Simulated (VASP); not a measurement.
# TlF (strained database structure): one PBE single-point calculation in two programs

```yaml
crystal:
  lattice:
    - [0.00000, 2.75636, 2.75636]
    - [2.89114, 0.00000, 2.75636]
    - [2.89114, 2.75636, 0.00000]
  atoms:
    - { symbol: Tl, position: [0.00000, 0.00000, 0.00000] }
    - { symbol: F, position: [0.50000, 0.50000, 0.50000] }
```

Datasets and cutoffs are each program's own. VASP's cell holds 20 valence electrons and the unnamed code's 20. The unnamed code's stress includes a Pulay correction; VASP's doesn't.

Cutoffs: 520 eV in VASP, 420 eV in the unnamed code. k meshes: 8×8×8 and 8×8×8.

```csv
,VASP,unnamed code
gap between bands v and c,2.09 eV,2.09 eV
least direct gap,2.09 eV,2.09 eV
pressure,1.6 GPa,1.7 GPa
```

Band v is the last that the valence electrons fill when counted band by band, and c is the next. Levels in eV from the top of v, the unnamed code:

```csv
point,v−1,v,c,c+1
Γ,-2.50,-2.38,9.34,9.95
X,-2.70,-2.42,4.14,6.80
K,-2.55,-1.10,4.51,4.58
L,-2.19,0.00,2.09,7.15
W,-3.18,-1.03,4.92,4.92
```

VASP:

```json
{"point": "Γ", "v−1": "-2.49", "v": "-2.37", "c": "9.34", "c+1": "9.95"}
{"point": "X", "v−1": "-2.69", "v": "-2.43", "c": "4.14", "c+1": "6.80"}
{"point": "K", "v−1": "-2.54", "v": "-1.10", "c": "4.51", "c+1": "4.58"}
{"point": "L", "v−1": "-2.18", "v": "0.00", "c": "2.09", "c+1": "7.15"}
{"point": "W", "v−1": "-3.17", "v": "-1.03", "c": "4.92", "c+1": "4.92"}
```

The PBE single point behind this (2 atoms in its input) took 40 s on one MPI rank of Intel Xeon Platinum 8488C. The command was `mpirun -np 1 vasp_std`. The host was shared with other jobs.
